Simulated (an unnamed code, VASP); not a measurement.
**GeSe in two plane-wave programs**

Wanted: the spread between two codes on one cell, functional and k mesh. Of the first pair: The structure shown is the start of the unnamed-code relaxation below; VASP solves that cell, so the two are compared at the walk's first step.

Program: the unnamed code. Level of theory: plane waves, with VASP 6.6.1 beside it; PBEsol with D3(BJ). Results are calculated unless marked as measured.

**1. Starting point**

It takes space group Pnma (No. 62, orthorhombic). The conventional cell has a = 10.643 Å, b = 3.858 Å, c = 4.217 Å, α = 90.00°, β = 90.00°, γ = 90.00°. Nearest to Ge lie 3 Se at 2.58 to 2.59 Å. Nearest to Se lie 3 Ge at 2.58 to 2.59 Å. Farther neighbours and most contacts between anions are not listed.

**2. The unnamed code: relaxation, PBEsol with D3(BJ)**

The unnamed code runs on its PAW soft_1 files.

The two programs are compared at the cell with which this relaxation starts, whose forces are those of its first step.

input.yaml

```yaml
crystal:
  lattice:
    - [10.6428887452, 0.0, 0.0]
    - [0.0, 3.8581285825, 0.0]
    - [0.0, 0.0, 4.2169281265]
  atoms:
    - { symbol: Ge, position: [0.1174500235, 0.75, 0.8988478391] }
    - { symbol: Ge, position: [0.6174500235, 0.75, 0.6011521609] }
    - { symbol: Ge, position: [0.3825499765, 0.25, 0.3988478391] }
    - { symbol: Ge, position: [0.8825499765, 0.25, 0.1011521609] }
    - { symbol: Se, position: [0.8567581866, 0.75, 0.5068241892] }
    - { symbol: Se, position: [0.3567581866, 0.75, -0.0068241892] }
    - { symbol: Se, position: [0.6432418134, 0.25, 1.0068241892] }
    - { symbol: Se, position: [0.1432418134, 0.25, 0.4931758108] }
kpoints:
  mp_grid: { grid: [4, 8, 8] }
hamiltonian:
  xc: pbesol
  dispersion: d3bj
  pseudopotentials: { kind: paw, paw: { folder: soft_1 }, xc_functional: pbe }
scf:
  occupations: { method: gaussian, width: 0.01 }
output:
  forces: true
  stress: true
  eigenvalues: true
relax:
  adjacent_minimum: "off"
  f_tol: 0.001
  max_steps: 60
  cell: { stress_tol: 0.01, fix: [volume] }
```

Run with:

```
$ dft run input.yaml --threads 4 --pin off --max-ram 16384MiB --backend cpu --events-out ev --progress --plain --runs-dir out
```

Numbers of over 12 decimals in the logs are rounded to 6 here.

Output:

```text
Engine: dft, x86_64-unknown-linux-gnu
Pseudopotentials: kind: paw
Pseudopotential: Ge, paw, valence charge 14, recommended cutoff 420 eV (normal), soft_1/Ge.paw
Pseudopotential: Se, paw, valence charge 16, recommended cutoff 420 eV (normal), soft_1/Se.paw
Functional definition: PBEsol
  exchange = pbesol_x
  correlation = pbesol_c
Crystal: 8 atoms, lattice volume = 173.154 Å³
Basis set: ecut = 420 eV, 3389 PW (Γ), exchange–correlation on 144×54×60 points (8 copies of the dense FFT grid, shifted against one another)
Bands: 72, of which v1, the nominal top of the filled ones, is band 60 counted from 1 (59 counted from 0)
Symmetry: 8 space group operations
Space group: Pnma (ITA 62), of the structure as read, at distance tolerance 5.6e-5 Å
k-points: 75 of 256
Non-local potential: Ge, projectors of the file, l = 0: 2, l = 1: 2, l = 2: 3, l = 3: 1
Non-local potential: Se, projectors of the file, l = 0: 2, l = 1: 2, l = 2: 3, l = 3: 1
PAW form: soft (Blöchl's): semilocal exchange-correlation on the pseudo side does not see the compensation charge
PAW frozen core: Ge, regenerated for the run's functional, and the local potential with it (the file was generated under x = pbe(κ = 0.804, μ = 0.219515), c = pbe(β = 0.066725))
PAW frozen core: Se, regenerated for the run's functional, and the local potential with it (the file was generated under x = pbe(κ = 0.804, μ = 0.219515), c = pbe(β = 0.066725))
PAW one-centre angular grid: Ge, 590 points (default); XC on 64 Gauss nodes
PAW one-centre angular grid: Se, 590 points (default); XC on 64 Gauss nodes
Initial density: superposition of atomic densities (chi_scale 0.1, normalization cell, long waves kept (reshape's long-wave potential 0.02 eV rms))
Initial wavefunctions: pseudopotential atomic-orbital guess
Functional: x = pbesol(κ = 0.804, μ = 0.123457), c = pbesol(β = 0.046)
SCF iter   1: F=—  HF=-38716.324827 eV  |F-HF|=—  |Δ(HF+E_count)|=         —  Δρ=3.70e-2  dr2=3.39e0  ethr=3.10e-3  ⟨swp⟩=6.1  Hψ=17638  notcnv=0
preconditioner: auto → Resta (q_TF=auto, 2.567 Å⁻¹)  ε∞=4.7  [insulator: Δε(μ)=0.027 eV  Ē_g=9.231 eV  σ=0.010 eV  W_gap=0.53  n_scr=56 (ndim 8)  ℏωp=17.8 eV  f_vac=0.000  D(μ)=1.02/eV (n_scr^D=2)  ε∞_Penn≈4.7]
SCF iter   2: F=—  HF=-38715.569467 eV  |F-HF|=—  |Δ(HF+E_count)|=   7.55e-1  Δρ=1.92e-2  dr2=9.51e-1  ethr=2.83e-3  ⟨swp⟩=2.0  Hψ=6681  notcnv=0  defer=442
SCF iter   3: F=—  HF=-38715.294336 eV  |F-HF|=—  |Δ(HF+E_count)|=   2.75e-1  Δρ=3.48e-3  dr2=3.19e-2  ethr=7.93e-4  ⟨swp⟩=3.7  Hψ=9143  notcnv=0  defer=442
SCF iter   4: F=—  HF=-38715.271651 eV  |F-HF|=—  |Δ(HF+E_count)|=   2.27e-2  Δρ=1.57e-3  dr2=4.07e-3  ethr=2.65e-5  ⟨swp⟩=3.0  Hψ=10144  notcnv=0  defer=442
SCF iter   5: F=—  HF=-38715.272415 eV  |F-HF|=—  |Δ(HF+E_count)|=   7.64e-4  Δρ=3.01e-4  dr2=1.92e-4  ethr=3.39e-6  ⟨swp⟩=2.0  Hψ=8416  notcnv=0  defer=442
SCF iter   6: F=—  HF=-38715.272289 eV  |F-HF|=—  |Δ(HF+E_count)|=   1.26e-4  Δρ=1.38e-4  dr2=3.40e-5  ethr=1.60e-7  ⟨swp⟩=2.0  Hψ=9488  notcnv=0  defer=442
SCF iter   7: F=—  HF=-38715.272253 eV  |F-HF|=—  |Δ(HF+E_count)|=   3.58e-5  Δρ=4.35e-5  dr2=3.93e-6  ethr=2.83e-8  ⟨swp⟩=2.0  Hψ=9845  notcnv=0  defer=442
SCF iter   8: F=—  HF=-38715.272255 eV  |F-HF|=—  |Δ(HF+E_count)|=   1.82e-6  Δρ=7.84e-6  dr2=1.14e-7  ethr=3.28e-9  ⟨swp⟩=2.0  Hψ=6458  notcnv=0  defer=442
SCF iter   9: F=-38715.272255 eV  HF=-38715.272255 eV  |F-HF|=1.22e-9  |Δ(HF+E_count)|=   6.04e-8  Δρ=1.19e-6  dr2=2.36e-9  ethr=8.33e-11  ⟨swp⟩=9.9  Hψ=23493  notcnv=0
[...]
iter 8 did not close the SCF: its close was put off for the readings that it lacked (scf_convergence_deferred on its scf_iter line)
SCF iter   8: F=-38715.280589 eV  HF=-38715.280589 eV  |F-HF|=0.00e0  |Δ(HF+E_count)|=  7.28e-12  Δρ=1.43e-9  dr2=3.54e-15  ethr=1.00e-12  ⟨swp⟩=1.0  Hψ=5400  notcnv=0
iter 9 did not close the SCF: its close was put off for the readings that it lacked (scf_convergence_deferred on its scf_iter line)
SCF iter   9: F=-38715.280589 eV  HF=-38715.280589 eV  |F-HF|=2.18e-11  |Δ(HF+E_count)|=  7.28e-12  Δρ=2.79e-10  dr2=1.36e-16  ethr=1.00e-12  ⟨swp⟩=1.0  Hψ=5400  notcnv=0
SCF iter  10: F=-38715.280589 eV  HF=-38715.280589 eV  |F-HF|=7.28e-12  |Δ(HF+E_count)|=  2.18e-11  Δρ=5.73e-11  dr2=5.07e-18  ethr=1.00e-12  ⟨swp⟩=1.7  Hψ=11343  notcnv=0
WARN: dispersion: an atom stands within reach of a switch of its C6 between two reference coordination numbers of its element: through that C6 alone, e_disp changes by 0.025 eV or more while the distances to its neighbours run over a stretch of 0.05 Å that contains this geometry (sites counted from 0 in the run's list of atoms or, in a supercell that it derives, in that cell's: here a list of 8) — site 0 (Ge): coordination number 3.683 (about 3.41 to 3.95 with every neighbour 0.05 Å farther or nearer), switch near 3.408 between the references 3.897 (weight 0.90) and 2.919 (weight 0.10), e_disp changing by some 0.03 eV; [rest of the remark cut]
SCF 9 converged in 10 iterations: F = -38715.280589 eV  dr2 = 5.07e-18
relax step   9: F+E_penalty+E_count = -38715.28058931 eV  Δ(F+E_penalty+E_count) = +2.014e-6 eV  max|allowed force component| = 2.045e-4 eV/Å  Δτ_max = 0.0000 Å  P = -0.378 GPa  Ω = 173.154 Å³  fix = [volume]  reactions: volume -0.378 GPa  stress off target by 7.07e-4 GPa on what of the cell is left free  SCF on the basis re-selected at this cell (its energy is not comparable with the rows above)  (10 SCF iters)
basis re-selected at this cell: Δ(F+E_penalty+E_count) = +2.014e-6 eV, ΔP = +0.001 GPa vs the last step (what re-selecting the basis moved, of the pressure what is left beyond the Pulay correction that the steps carried, after the strain that the cell walked since its last selection, with what the two solves' SCF thresholds leave and, on support functions, any second-order correction that the steps lacked; it is no m [...]
SCF converged after 10 iterations
Free energy (F): -38715.280589 eV
Harris-Foulkes:  -38715.280589 eV  (|F-HF|=7.28e-12)
Internal energy: -38715.280589 eV  (E = F + TS)
E sigma→0 (E₀):  -38715.280589 eV
Fermi energy:    9.415351 eV
--- Per-component energies (eV) ---
  E_band       = -2031.910011
  E_kinetic    = 810.275778
  E_local      = -18213.658576  (includes V_loc(G=0)·N_el)
  E_nonlocal   = -552.039828
  E_hartree    = 9214.739854
  E_xc         = -625.538575
  E_vxc        = -624.590602  (∫ρ·V_xc dr)
  E_paw        = -16211.146644  (= ΣΔE_a)
  E_vpaw       = -1881.375020  (= ΣTr[D̂ρ^β])
  E_aug_tail   = -0.001471  (compensation charges beyond the density's cutoff)
  E_ewald      = -13143.070456
  E_disp       = -2.546230  (pairwise vdW)
  E_core_change = 7.705558  (= ΣΔE_core)
  E_smearing   = -0.000000  (= −TS)
  E_closure    = 0.000000  (closes the sum)
  Σ components = -38715.280589   (vs F -38715.280589, Δ=0.00e0)
--- Forces (eV/Å), atoms counted from 1 ---
  atom   1  Ge     0.00004655     0.00000000    -0.00008879
  atom   2  Ge     0.00004655    -0.00000000     0.00008879
  atom   3  Ge    -0.00004655     0.00000000    -0.00008879
  atom   4  Ge    -0.00004655    -0.00000000     0.00008879
  atom   5  Se     0.00020447     0.00000000    -0.00010734
  atom   6  Se     0.00020447    -0.00000000     0.00010734
  atom   7  Se    -0.00020447     0.00000000    -0.00010734
  atom   8  Se    -0.00020447    -0.00000000     0.00010734
  max |Σ_I F_I| component: 5.42e-20 eV/Å
--- Stress (GPa, compression-positive) ---
       -0.378305       0.000000       0.000000
        0.000000      -0.377846      -0.000000
        0.000000      -0.000000      -0.377015
  P = ⅓ Tr σ = -0.3777 GPa (-3.777 kbar)
--- Band table (eV; the first three rows and the last of 75) ---
  k-point 0: bands = [... 56 lower, 7.6424, 7.9236, 8.2339, 8.8343, 9.5992, 11.8511, 11.8576, 11.8881, ... 8 higher]
  k-point 1: bands = [... 56 lower, 7.6632, 8.0171, 8.2341, 8.8370, 9.5935, 11.4879, 11.8761, 12.0152, ... 8 higher]
  k-point 2: bands = [... 56 lower, 7.6702, 8.0067, 8.7011, 8.8989, 9.8624, 10.6027, 11.2043, 11.3455, ... 8 higher]
  k-point 74: bands = [... 56 lower, 7.5325, 7.5325, 7.5325, 7.5325, 11.5520, 11.5520, 11.5520, 11.5520, ... 8 higher]
--- Relaxed structure (8 steps of the walk, 8 accepted, 1 SCFs on fresh bases) ---
  F+E_penalty+E_count = -38715.28058931 eV   max|allowed force component| = 2.045e-4 eV/Å   (the final SCF, on the basis selected at the relaxed cell)
  cell:  # Å, volume = 173.1540 Å³
    - [10.642774, 0.0, 0.0]
    - [0.0, 3.839938, 0.0]
    - [0.0, 0.0, 4.236950]
  atoms:
    - { symbol: Ge, position: [0.119381, 0.75, 0.896160] }
    - { symbol: Ge, position: [0.619381, 0.75, 0.603840] }
    - { symbol: Ge, position: [0.380619, 0.25, 0.396160] }
    - { symbol: Ge, position: [0.880619, 0.25, 0.103840] }
    - { symbol: Se, position: [0.856616, 0.75, 0.505006] }
    - { symbol: Se, position: [0.356616, 0.75, -0.00500557] }
    - { symbol: Se, position: [0.643384, 0.25, 1.005006] }
    - { symbol: Se, position: [0.143384, 0.25, 0.494994] }
```

The job ended after 98 s (4 threads of Intel Xeon Platinum 8488C (Sapphire Rapids), shared host; peak memory 1.1 GiB).

Reading the cycles: dr2 is the Hartree energy of the density residual (eV), the measure of convergence; HF is the Harris–Foulkes estimate of the energy, which meets the free energy F at convergence.

**3. VASP: single point, PBEsol with D3(BJ), start cell, pair 1**

The same cell, functional, mesh and smearing now go to VASP, with its own data sets.

Lines of VASP's logs that name or quote its potential files are left out.

INCAR

```
SYSTEM = GeSe
PREC = Accurate
ENCUT = 410
EDIFF = 1E-06
NELM = 120
ISMEAR = 0
SIGMA = 0.01
LREAL = .FALSE.
ALGO = Normal
GGA = PS
IVDW = 12
NBANDS = 49
LORBIT = 11
LWAVE = .FALSE.
LCHARG = .FALSE.
ISIF = 2
LASPH = .TRUE.
GGA_COMPAT = .FALSE.
EFERMI = MIDGAP
KPAR = 2
```

POSCAR

```
GeSe
1.0
   10.6428890000      0.0000000000      0.0000000000
    0.0000000000      3.8581290000      0.0000000000
    0.0000000000      0.0000000000      4.2169280000
Ge Se
4 4
Direct
    0.1174500645      0.7499998704      0.8988479291
    0.6174500645      0.7499998704      0.6011520709
    0.3825499824      0.2499998704      0.3988479291
    0.8825499824      0.2499998704      0.1011520709
    0.8567582072      0.7499998704      0.5068241620
    0.3567582072      0.7499998704      0.9931758380
    0.6432418396      0.2499998704      0.0068241620
    0.1432418396      0.2499998704      0.4931758380
```

KPOINTS

```
Automatic mesh
0
Gamma
4 8 8
0 0 0
```

Potentials, in the order of the species: Ge_d and Se (PBE family, release 64).

Run with:

```
$ mpirun -np 2 vasp_std
```

Output:

```text
[banner, memory and clock lines left out]
running    2 mpi-ranks, on    1 nodes
 distrk:  each k-point on    1 cores,    2 groups
 distr:  one band on    1 cores,    1 groups

 POSCAR found type information on POSCAR GeSe
 POSCAR found :  2 types and       8 ions
|                                                                             |
|               ----> ADVICE to this user running VASP <----                  |
|                                                                             |
|     You enforced a specific xc type in the INCAR file but a different       |
|     [... a line on the potential file left out ...]
|     I HOPE YOU KNOW WHAT YOU ARE DOING!                                     |
|                                                                             |

 LDA part: xc-table for (Slater+PW92), standard interpolation
 POSCAR, INCAR and KPOINTS ok, starting setup
 FFT: planning ... GRIDC
 FFT: planning ... GRID_SOFT
 FFT: planning ... GRID
 WAVECAR not read
 entering main loop
       N       E                     dE             d eps       ncg     rms          rms(c)
DAV:   1     0.831100164009E+03    0.83110E+03   -0.31917E+04  9208   0.316E+03
DAV:   2     0.125923853975E+03   -0.70518E+03   -0.67709E+03  7350   0.865E+02
DAV:   3    -0.255733354096E+02   -0.15150E+03   -0.14480E+03  8584   0.211E+02
DAV:   4    -0.369930233732E+02   -0.11420E+02   -0.11224E+02  8797   0.645E+01
DAV:   5    -0.373242960782E+02   -0.33127E+00   -0.33032E+00  8446   0.117E+01    0.684E+00
DAV:   6    -0.370143908935E+02    0.30991E+00   -0.54316E-01 10328   0.475E+00    0.420E+00
DAV:   7    -0.369844116647E+02    0.29979E-01   -0.25660E-01  9630   0.213E+00    0.859E-01
DAV:   8    -0.369795269069E+02    0.48848E-02   -0.30974E-02  9737   0.140E+00    0.213E-01
DAV:   9    -0.369796816159E+02   -0.15471E-03   -0.32264E-03  8626   0.347E-01    0.761E-02
DAV:  10    -0.369796963739E+02   -0.14758E-04   -0.23394E-04  8835   0.820E-02    0.308E-02
DAV:  11    -0.369797046544E+02   -0.82804E-05   -0.31548E-05 10051   0.411E-02    0.873E-03
DAV:  12    -0.369797018000E+02    0.28544E-05   -0.88490E-06  8357   0.199E-02    0.341E-03
DAV:  13    -0.369797017481E+02    0.51858E-07   -0.10354E-06  5032   0.709E-03
   1 F= -.39518252E+02 E0= -.39518252E+02  d E =-.147137E-88
```

Hardware: 2 MPI ranks of Intel Xeon Platinum 8559C (Emerald Rapids), shared host.

(Continued in part 2 of 2.)

[Lines on the potential files, build, host, timing and source positions are cut from VASP's logs without a mark.]

[Logs are printed without paths, hosts, clocks, repeated set-up lines and the standing remarks that a program may print on its own settings, such as how far it seeks lower states.]

[Hosts, paths, dates, database ids (printed as entryN), source tags and the programs' standing remarks are cut or masked in the printed files.]

[VASP runs that did not converge can be left out without a line of their own.]
